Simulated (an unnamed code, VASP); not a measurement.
## HCl: VASP beside the unnamed code

One calculation is typed for both programs; each brings its own data sets. How far apart do they land? Of the first pair: The cell is taken from a series of runs on this material, whose earlier steps may have relaxed, scaled, displaced or heated it; both programs get it as it stands.

Program: the unnamed code. Level of theory: plane waves, with VASP 6.6.1 beside it; PBEsol. Results are calculated unless marked as measured.

## Step 1: The structure

The structure is orthorhombic, space group Fmmm (No. 69). The conventional cell has a = 3.070 Å, b = 7.271 Å, c = 7.333 Å, α = 90.00°, β = 90.00°, γ = 90.00°. Nearest to H lie 2 Cl at 1.53 Å. Nearest to Cl lie 2 H at 1.53 Å. Farther neighbours and most contacts between anions are not listed.

## Step 2: unnamed code: relaxation of cell and atoms, PBEsol, pair 1

The unnamed code runs on its default PAW (the set named soft_2) files.

The relaxed volume is the usual yardstick between codes: in a stiff, nearly cubic crystal its relative difference is about their pressure difference at one cell divided by the bulk modulus.

Input file input.yaml:

```yaml
crystal:
  lattice:
    - [0.0, 3.6355088671, 3.6665451023]
    - [1.534902918, 0.0, 3.6665451023]
    - [1.534902918, 3.6355088671, 0.0]
  atoms:
    - { symbol: H, position: [0.0, 0.0, 0.0] }
    - { symbol: Cl, position: [0.5, 0.5, 0.5] }
kpoints:
  mp_grid: { grid: [8, 8, 8] }
hamiltonian:
  xc: pbesol
scf:
  occupations: { method: gaussian, width: 0.02 }
output:
  forces: true
  stress: true
  eigenvalues: true
  write_density: true
  write_potential: true
  elf: true
  volumetric_format: npy
relax:
  adjacent_minimum: "off"
  f_tol: 0.005
  max_steps: 80
  cell: { stress_tol: 0.05 }
```

Started as:

```sh
dft run input.yaml --threads 4 --pin off --max-ram 7168MiB --backend cpu --events-out ev --progress --plain --runs-dir out
```

Numbers of over 12 decimals in the logs are rounded to 6 here.

The program printed:

```text
Engine: dft, aarch64-unknown-linux-gnu
Pseudopotentials: kind: paw
Pseudopotential: H, paw, valence charge 1, recommended cutoff 420 eV (normal), H.paw
Pseudopotential: Cl, paw, valence charge 7, recommended cutoff 420 eV (normal), Cl.paw
Functional definition: PBEsol
  exchange = pbesol_x
  correlation = pbesol_c
Crystal: 2 atoms, lattice volume = 40.920 Å³
Basis set: ecut = 420 eV, 785 PW (Γ), exchange–correlation on 72×54×54 points (8 copies of the dense FFT grid, shifted against one another)
Bands: 8, of which v1, the nominal top of the filled ones, is band 4 counted from 1 (3 counted from 0)
Symmetry: 8 space group operations
Space group: Fmmm (ITA 69), of the structure as read, at distance tolerance 3.4e-5 Å
k-points: 95 of 512
Non-local potential: H, projectors of the file, l = 0: 2, l = 1: 1
Non-local potential: Cl, projectors of the file, l = 0: 2, l = 1: 2, l = 2: 2
PAW form: soft (Blöchl's): semilocal exchange-correlation on the pseudo side does not see the compensation charge
PAW frozen core: Cl, regenerated for the run's functional, and the local potential with it (the file was generated under x = pbe(κ = 0.804, μ = 0.219515), c = pbe(β = 0.066725))
PAW one-centre angular grid: H, 110 points (default); XC on 64 Gauss nodes
PAW one-centre angular grid: Cl, 110 points (default); XC on 64 Gauss nodes
Initial density: superposition of atomic densities (neutral atoms: chi_scale 0, normalization atom), corrected by the library's trained network
Initial wavefunctions: pseudopotential atomic-orbital guess
Functional: x = pbesol(κ = 0.804, μ = 0.123457), c = pbesol(β = 0.046)
SCF iter   1: F=—  HF=-1076.902187 eV  |F-HF|=—  |Δ(HF+E_count)|=         —  Δρ=7.09e-3  dr2=9.38e-3  ethr=1.77e-3  ⟨swp⟩=6.8  Hψ=6561  notcnv=0
preconditioner: auto → none  [insulator: Δε(μ)=2.867 eV  Ē_g=15.031 eV  σ=0.020 eV  W_gap=1.00  n_scr=4 (ndim 8)  ℏωp=16.4 eV  f_vac=0.148  D(μ)=0.00/eV (n_scr^D=0)  ε∞_Penn≈2.2]
SCF iter   2: F=—  HF=-1076.901171 eV  |F-HF|=—  |Δ(HF+E_count)|=   1.02e-3  Δρ=3.00e-3  dr2=1.64e-3  ethr=1.17e-4  ⟨swp⟩=2.0  Hψ=1903  notcnv=0
SCF iter   3: F=—  HF=-1076.901139 eV  |F-HF|=—  |Δ(HF+E_count)|=   3.17e-5  Δρ=4.27e-4  dr2=6.58e-5  ethr=2.05e-5  ⟨swp⟩=3.0  Hψ=1485  notcnv=0
SCF iter   4: F=—  HF=-1076.901133 eV  |F-HF|=—  |Δ(HF+E_count)|=   6.38e-6  Δρ=6.84e-5  dr2=1.03e-6  ethr=8.23e-7  ⟨swp⟩=2.4  Hψ=1117  notcnv=0
iter 5 did not close the SCF: its close was put off for the readings that it lacked (scf_convergence_deferred on its scf_iter line)
SCF iter   5: F=-1076.901136 eV  HF=-1076.901135 eV  |F-HF|=2.55e-7  |Δ(HF+E_count)|=   2.93e-6  Δρ=1.50e-5  dr2=7.50e-8  ethr=1.29e-8  ⟨swp⟩=2.5  Hψ=1094  notcnv=0
SCF iter   6: F=-1076.901136 eV  HF=-1076.901136 eV  |F-HF|=7.84e-11  |Δ(HF+E_count)|=   2.88e-7  Δρ=2.03e-6  dr2=1.44e-9  ethr=9.38e-10  ⟨swp⟩=6.1  Hψ=4142  notcnv=0
SCF 1 converged in 6 iterations: F = -1076.901136 eV  dr2 = 1.44e-9
  greatest PAW one-centre occupation: 0.897 electrons in one spin orbital (limit 2), on the Cl atom at site 1 (counted from 0), in its partial waves of l = 0
relax step   1: F+E_penalty+E_count = -1076.90113577 eV  Δ(F+E_penalty+E_count) = +0.000e0 eV  max|allowed force component| = 7.889e-31 eV/Å  Δτ_max = 0.0000 Å  P = -0.002 GPa  Ω = 40.920 Å³  (6 SCF iters, dr2 threshold 1.00e-7 eV, accepted)
[...]
relax step   2: F+E_penalty+E_count = -1076.90123628 eV  Δ(F+E_penalty+E_count) = -1.005e-4 eV  max|allowed force component| = 0.000e0 eV/Å  Δτ_max = 0.0000 Å  P = +0.037 GPa  Ω = 41.087 Å³  energy of the carried Pulay correction = -4.274e-5 eV  (3 SCF iters, dr2 threshold 1.21e-7 eV, accepted)
[...]
relax step   3: F+E_penalty+E_count = -1076.90141071 eV  Δ(F+E_penalty+E_count) = -1.744e-4 eV  max|allowed force component| = 4.930e-32 eV/Å  Δτ_max = 0.0000 Å  P = +0.111 GPa  Ω = 42.177 Å³  energy of the carried Pulay correction = -3.162e-4 eV  (4 SCF iters, dr2 threshold 3.11e-8 eV, accepted)
[...]
relax step   4: F+E_penalty+E_count = -1076.90137564 eV  Δ(F+E_penalty+E_count) = +3.507e-5 eV  max|allowed force component| = 0.000e0 eV/Å  Δτ_max = 0.0000 Å  P = +0.066 GPa  Ω = 42.737 Å³  energy of the carried Pulay correction = -4.534e-4 eV  (3 SCF iters, dr2 threshold 1.69e-7 eV, accepted)
[...]
relax step   5: F+E_penalty+E_count = -1076.90132573 eV  Δ(F+E_penalty+E_count) = +4.992e-5 eV  max|allowed force component| = 4.903e-29 eV/Å  Δτ_max = 0.0000 Å  P = +0.011 GPa  Ω = 43.053 Å³  energy of the carried Pulay correction = -5.299e-4 eV  (3 SCF iters, dr2 threshold 7.56e-8 eV, accepted)
[...]
relax step   6: F+E_penalty+E_count = -1076.90196265 eV  Δ(F+E_penalty+E_count) = -6.369e-4 eV  max|allowed force component| = 5.133e-29 eV/Å  Δτ_max = 0.0000 Å  P = +0.022 GPa  Ω = 43.053 Å³  stress off target by 3.25e-2 GPa  SCF on the basis re-selected at this cell (its energy is not comparable with the rows above)  (5 SCF iters)
basis re-selected at this cell: Δ(F+E_penalty+E_count) = -6.369e-4 eV, ΔP = +0.011 GPa vs the last step (what re-selecting the basis moved, of the pressure what is left beyond the Pulay correction that the steps carried, after the strain that the cell walked since its last selection, with what the two solves' SCF thresholds leave and, on support functions, any second-order correction that the steps lacked; it is no measure of the basis error at this ecutwfc). The dense FFT grid was sized anew with the basis: this SCF ran on 36×30×30 points, the steps before it on 36×27×27, so part of this shift can come from that change (see relax.cell in the input reference). [rest of the remark cut]
SCF converged after 5 iterations
Free energy (F): -1076.901963 eV
Harris-Foulkes:  -1076.901963 eV  (|F-HF|=1.22e-10)
Internal energy: -1076.901963 eV  (E = F + TS)
E sigma→0 (E₀):  -1076.901963 eV
Fermi energy:    -0.983056 eV
--- Per-component energies (eV) ---
  E_band       = -57.175684
  E_kinetic    = 172.407255
  E_local      = -361.680474  (includes V_loc(G=0)·N_el)
  E_nonlocal   = 30.326606
  E_hartree    = 115.466918
  E_xc         = -113.558099
  E_vxc        = -131.205425  (∫ρ·V_xc dr)
  E_paw        = -642.336350  (= ΣΔE_a)
  E_vpaw       = 2.043228  (= ΣTr[D̂ρ^β])
  E_aug_tail   = -0.000760  (compensation charges beyond the density's cutoff)
  E_ewald      = -277.605492
  E_core_change = 0.078432  (= ΣΔE_core)
  E_smearing   = -0.000000  (= −TS)
  E_closure    = -0.000000  (closes the sum)
  Σ components = -1076.901963   (vs F -1076.901963, Δ=0.00e0)
--- Forces (eV/Å), atoms counted from 1 ---
  atom   1  H     -0.00000000     0.00000000     0.00000000
  atom   2  Cl    -0.00000000     0.00000000     0.00000000
  max |Σ_I F_I| component: 1.15e-28 eV/Å
--- Stress (GPa, compression-positive) ---
        0.032495       0.000000      -0.000000
        0.000000       0.017326      -0.000000
       -0.000000      -0.000000       0.016384
  P = ⅓ Tr σ = 0.0221 GPa (0.221 kbar)
--- Band table (eV; the first three rows and the last of 95) ---
  k-point 0: bands = ["-16.7695", "-2.8378", "-2.8365", "-2.7851", "0.6870", "4.3975", "8.2367", "13.5119"]
  k-point 1: bands = ["-16.5840", "-4.5878", "-2.8142", "-2.7962", "2.8395", "4.8311", "8.5199", "11.6429"]
  k-point 2: bands = ["-16.0656", "-7.0268", "-2.7318", "-2.6848", "5.6388", "6.6084", "8.6078", "9.7037"]
  k-point 94: bands = ["-16.6612", "-4.0287", "-2.8450", "-2.7213", "0.5772", "7.1803", "8.1332", "10.8461"]
--- Relaxed structure (5 steps of the walk, 5 accepted, 1 SCFs on fresh bases) ---
  F+E_penalty+E_count = -1076.90196265 eV   max|allowed force component| = 5.133e-29 eV/Å   (the final SCF, on the basis selected at the relaxed cell)
  cell:  # Å, volume = 43.0528 Å³
    - [0.0, 3.746240, 3.747565]
    - [1.533299, 0.0, 3.747565]
    - [1.533299, 3.746240, 0.0]
  atoms:
    - { symbol: H, position: [0, 0, 0] }
    - { symbol: Cl, position: [0.500000, 0.500000, 0.500000] }
```

Wall time 3.5 s (4 threads of Arm Neoverse V2, shared host); peak memory 0.34 GiB.

## Step 3: VASP: relaxation of cell and atoms, PBEsol, pair 1

The same cell, functional, mesh and smearing now go to VASP, with its own data sets.

Lines of VASP's logs that name or quote its potential files are left out.

Input file INCAR:

```
SYSTEM = HCl
PREC = Accurate
ENCUT = 500
EDIFF = 1E-07
NELM = 120
ISMEAR = 0
SIGMA = 0.02
LREAL = .FALSE.
ALGO = Normal
GGA = PS
NBANDS = 10
LORBIT = 11
LWAVE = .FALSE.
LCHARG = .FALSE.
ISIF = 3
IBRION = 2
NSW = 80
EDIFFG = -0.005
LASPH = .TRUE.
GGA_COMPAT = .FALSE.
NELMIN = 4
EFERMI = MIDGAP
KPAR = 2
```

Input file POSCAR:

```
HCl
1.0
    0.0000000000      3.6355090000      3.6665450000
    1.5349030000      0.0000000000      3.6665450000
    1.5349030000      3.6355090000      0.0000000000
H Cl
1 1
Direct
    0.0000000000      0.0000000000      0.0000000000
    0.5000000000      0.5000000000      0.5000000000
```

Input file KPOINTS:

```
Automatic mesh
0
Gamma
8 8 8
0 0 0
```

The projector-augmented-wave data sets are H and Cl (PBE family, release 64).

Started as:

```sh
mpirun -np 2 vasp_std
```

The program printed:

```text
[banner, memory and clock lines left out]
running    2 mpi-ranks, on    1 nodes
 distrk:  each k-point on    1 cores,    2 groups
 distr:  one band on    1 cores,    1 groups

 POSCAR found type information on POSCAR H Cl
 POSCAR found :  2 types and       2 ions
|                                                                             |
|               ----> ADVICE to this user running VASP <----                  |
|                                                                             |
|     You enforced a specific xc type in the INCAR file but a different       |
|     [... a line on the potential file left out ...]
|     I HOPE YOU KNOW WHAT YOU ARE DOING!                                     |
|                                                                             |

 LDA part: xc-table for (Slater+PW92), standard interpolation
 POSCAR, INCAR and KPOINTS ok, starting setup
 FFT: planning ... GRIDC
 FFT: planning ... GRID_SOFT
 FFT: planning ... GRID
 WAVECAR not read
 entering main loop
       N       E                     dE             d eps       ncg     rms          rms(c)
DAV:   1     0.297935593742E+02    0.29794E+02   -0.31377E+03  1924   0.599E+02
DAV:   2    -0.405255750668E+01   -0.33846E+02   -0.33055E+02  2360   0.114E+02
DAV:   3    -0.578348293479E+01   -0.17309E+01   -0.17292E+01  2322   0.291E+01
DAV:   4    -0.579617023476E+01   -0.12687E-01   -0.12686E-01  2560   0.288E+00
DAV:   5    -0.579627992224E+01   -0.10969E-03   -0.10969E-03  2554   0.228E-01    0.454E+00
DAV:   6    -0.574778191078E+01    0.48498E-01   -0.11187E-01  2202   0.161E+00    0.296E+00
DAV:   7    -0.574691838253E+01    0.86353E-03   -0.59437E-02  2174   0.130E+00    0.790E-01
DAV:   8    -0.574754366727E+01   -0.62528E-03   -0.60441E-03  2326   0.453E-01    0.725E-02
DAV:   9    -0.574761605374E+01   -0.72386E-04   -0.11491E-04  2352   0.764E-02    0.244E-02
DAV:  10    -0.574764549704E+01   -0.29443E-04   -0.25632E-05  2256   0.341E-02    0.630E-03
DAV:  11    -0.574764607305E+01   -0.57601E-06   -0.94012E-07  2768   0.683E-03    0.454E-03
DAV:  12    -0.574764627949E+01   -0.20644E-06   -0.22380E-07  2168   0.303E-03    0.344E-04
DAV:  13    -0.574764629023E+01   -0.10734E-07   -0.11599E-08  1390   0.735E-04
   1 F= -.57476463E+01 E0= -.57476463E+01  d E =-.574765E+01
 curvature:   0.00 expect dE= 0.000E+00 dE for cont linesearch  0.000E+00
 trial: gam= 0.00000 g(F)=  0.961E-60 g(S)=  0.539E-03 ort = 0.000E+00 (trialstep = 0.100E+01)
 search vector abs. value=  0.539E-03
 bond charge predicted
       N       E                     dE             d eps       ncg     rms          rms(c)
DAV:   1    -0.574864782095E+01   -0.10015E-02   -0.30449E-02  1960   0.107E+00    0.200E-01
DAV:   2    -0.574791341343E+01    0.73441E-03   -0.20756E-03  2166   0.273E-01    0.730E-02
DAV:   3    -0.574774820384E+01    0.16521E-03   -0.61108E-04  2104   0.134E-01    0.305E-02
DAV:   4    -0.574774545232E+01    0.27515E-05   -0.24237E-05  2228   0.331E-02    0.236E-02
DAV:   5    -0.574774533188E+01    0.12044E-06   -0.71434E-06  2274   0.156E-02    0.223E-03
DAV:   6    -0.574774541619E+01   -0.84312E-07   -0.25654E-07  2136   0.352E-03
   2 F= -.57477454E+01 E0= -.57477454E+01  d E =-.991260E-04
 trial-energy change:   -0.000099  1 .order   -0.000096   -0.000539    0.000346
 step:   0.6132(harm=  0.6089)  dis= 0.00000  next Energy=    -5.747812 (dE=-0.166E-03)
 bond charge predicted
       N       E                     dE             d eps       ncg     rms          rms(c)
DAV:   1    -0.574794906175E+01   -0.20373E-03   -0.45627E-03  1968   0.416E-01    0.770E-02
DAV:   2    -0.574783940067E+01    0.10966E-03   -0.31231E-04  2150   0.106E-01    0.283E-02
DAV:   3    -0.574781439284E+01    0.25008E-04   -0.92798E-05  2106   0.520E-02    0.118E-02
DAV:   4    -0.574781332145E+01    0.10714E-05   -0.36612E-06  2218   0.129E-02    0.928E-03
DAV:   5    -0.574781246126E+01    0.86019E-06   -0.10873E-06  2238   0.608E-03    0.844E-04
DAV:   6    -0.574781246312E+01   -0.18517E-08   -0.37653E-08  1294   0.138E-03
   3 F= -.57478125E+01 E0= -.57478125E+01  d E =-.166173E-03
 curvature:  -0.30 expect dE=-0.345E-06 dE for cont linesearch -0.471E-09
 trial: gam= 0.00379 g(F)=  0.384E-59 g(S)=  0.113E-05 ort =-0.913E-06 (trialstep = 0.923E+00)
 search vector abs. value=  0.113E-05
 reached required accuracy - stopping structural energy minimisation
```

Parts of OUTCAR (step 3):

```text
ion  position               nearest neighbor table
   1  0.000  0.000  0.000-   2 1.53   2 1.53
   2  0.500  0.500  0.500-   1 1.53   1 1.53

  LATTYP: Found a face centered orthorhombic cell.
 ALAT       =     3.0698060000
 B/A-ratio  =     2.3685594464
 C/A-ratio  =     2.3887796167

 Subroutine GETGRP returns: Found  8 space group operations
 (whereof  8 operations were pure point group operations)

The static configuration has the point symmetry D_2h.

 Found     95 irreducible k-points:

   k-points           NKPTS =     95   k-points in BZ     NKDIM =     95   number of bands    NBANDS=     10

   dimension x,y,z NGX =    40 NGY =   30 NGZ =   30
   dimension x,y,z NGXF=    80 NGYF=   60 NGZF=   60

   ENCUT  =  500.0 eV  36.75 Ry    6.06 a.u.   9.41  7.25  7.19*2*pi/ulx,y,z

   NELECT =       8.0000    total number of electrons

 k-points in reciprocal lattice and weights: Automatic mesh
   0.00000000  0.00000000  0.00000000       0.002
   0.12500000  0.00000000 -0.00000000       0.016
   0.25000000  0.00000000 -0.00000000       0.016
   0.37500000 -0.00000000  0.00000000       0.016
   0.50000000  0.00000000 -0.00000000       0.008
   0.12500000  0.12500000  0.00000000       0.004
   0.25000000  0.12500000 -0.00000000       0.016
   0.37500000  0.12500000  0.00000000       0.016
   0.50000000  0.12500000  0.00000000       0.016
[...]
-0.12500000  0.37500000  0.50000000       0.004
   0.00000000  0.50000000  0.50000000       0.002

 average (electrostatic) potential at core
       1 -39.1125       2 -96.5109

 E-fermi :  -1.4388

 k-point     1 :       0.0000    0.0000    0.0000
  band No.  band energies     occupation
      1     -17.2914      2.00000
      2      -3.2717      2.00000
      3      -3.2362      2.00000
      4      -3.2283      2.00000
      5       0.2958      0.00000
      6       3.9887      0.00000
      7       7.9360      0.00000
      8      13.8143      0.00000
      9      13.8405      0.00000
    ...

 k-point     2 :       0.1250    0.0000   -0.0000
  band No.  band energies     occupation
      1     -17.1022      2.00000
      2      -5.0347      2.00000
      3      -3.2526      2.00000
      4      -3.2151      2.00000
      5       2.4613      0.00000
      6       4.4358      0.00000
      7       8.2280      0.00000
      8      11.4143      0.00000
      9      11.5513      0.00000
    ...

 k-point     3 :       0.2500    0.0000   -0.0000
  band No.  band energies     occupation
      1     -16.5733      2.00000
      2      -7.4874      2.00000
      3      -3.1942      2.00000
      4      -3.1345      2.00000
      5       5.2634      0.00000
      6       6.2562      0.00000
      7       8.2596      0.00000
      8       9.4238      0.00000
      9      10.4617      0.00000
    ...

  Total        0.0005681      0.0063391     -0.0025413      0.0000000      0.0000000      0.0000000
  in kB        0.0222933      0.2487398     -0.0997194      0.0000000      0.0000000      0.0000000
  external PRESSURE =       0.0571046 kB  Pullay stress =       0.0000000 kB

  energy-cutoff  :      500.00
  volume of cell :       40.83
      direct lattice vectors                 reciprocal lattice vectors
     0.000000000  3.635847704  3.666393973    -0.326474742  0.137519511  0.136373779
     1.531512047 -0.000000000  3.666393973     0.326474742 -0.137519511  0.136373779
     1.531512047  3.635847704  0.000000000     0.326474742  0.137519511 -0.136373779

 POSITION                                       TOTAL-FORCE (eV/Angst)
 -----------------------------------------------------------------------------------
      0.00000      0.00000      0.00000        -0.000000      0.000000      0.000000
      1.53151      3.63585      3.66639         0.000000     -0.000000      0.000000
 -----------------------------------------------------------------------------------
    total drift:                               -0.000000     -0.000000      0.000000

  FREE ENERGIE OF THE ION-ELECTRON SYSTEM (eV)
  ---------------------------------------------------
  free  energy   TOTEN  =        -5.7478124631 eV

  energy  without entropy=       -5.7478124631  energy(sigma->0) =       -5.74781246

 reached required accuracy - stopping structural energy minimisation

 total charge
# of ion       s       p       d       tot
------------------------------------------
    1        0.418   0.049   0.000   0.466
    2        1.572   3.557   0.000   5.129
--------------------------------------------------
tot          1.990   3.606   0.000   5.595

[... 3 further parts left out ...]
```

CONTCAR:

```
HCl
   1.00000000000000
     0.0000000000000000    3.6358477044657307    3.6663939725780494
     1.5315120467087473   -0.0000000000000000    3.6663939725780494
     1.5315120467087473    3.6358477044657307    0.0000000000000000
  H               Cl
     1     1
Direct
     0.0000000000000000    0.0000000000000000    0.0000000000000000
     0.5000000000000000    0.5000000000000000    0.5000000000000000
```

The run keeps the 8 symmetry operations of its start, so it cannot find a distortion of lower symmetry.

## Step 4: Comparison

Known differences besides the potentials themselves: the cutoff is 420 eV in the unnamed code and 500 eV in VASP; the unnamed code makes its cores anew for this functional, VASP keeps those of its PBE data sets; the unnamed code adds a Pulay correction to the stress that steers its cell, VASP none. Total energies have different zeros and are not compared.

Compared:

| quantity | unnamed code | VASP | difference |
| --- | --- | --- | --- |
| volume (Å³) | 43.05 | 40.83 | +5.44 % |
| edge a after relaxation, in the typed setting (Å) | 5.299 | 5.163 | +2.62 % |
| edge b after relaxation, in the typed setting (Å) | 4.049 | 3.973 | +1.91 % |
| edge c after relaxation, in the typed setting (Å) | 4.048 | 3.945 | +2.60 % |

Found at a tolerance of 0.01 Å, the end structures differ in symmetry: I4/mmm in the unnamed code, Fmmm in VASP; the atoms lie within 0.05 Å of each other, which can come from where the walks stopped or from unlike electronic states.

(Part 1 of 2 ends here.)

[Lines on the potential files, build, host, timing and source positions are cut from VASP's logs without a mark.]

[Logs are printed without paths, hosts, clocks, repeated set-up lines and the standing remarks that a program may print on its own settings, such as how far it seeks lower states.]

[Hosts, paths, dates, database ids (printed as entryN), source tags and the programs' standing remarks are cut or masked in the printed files.]

[VASP runs that did not converge can be left out without a line of their own.]
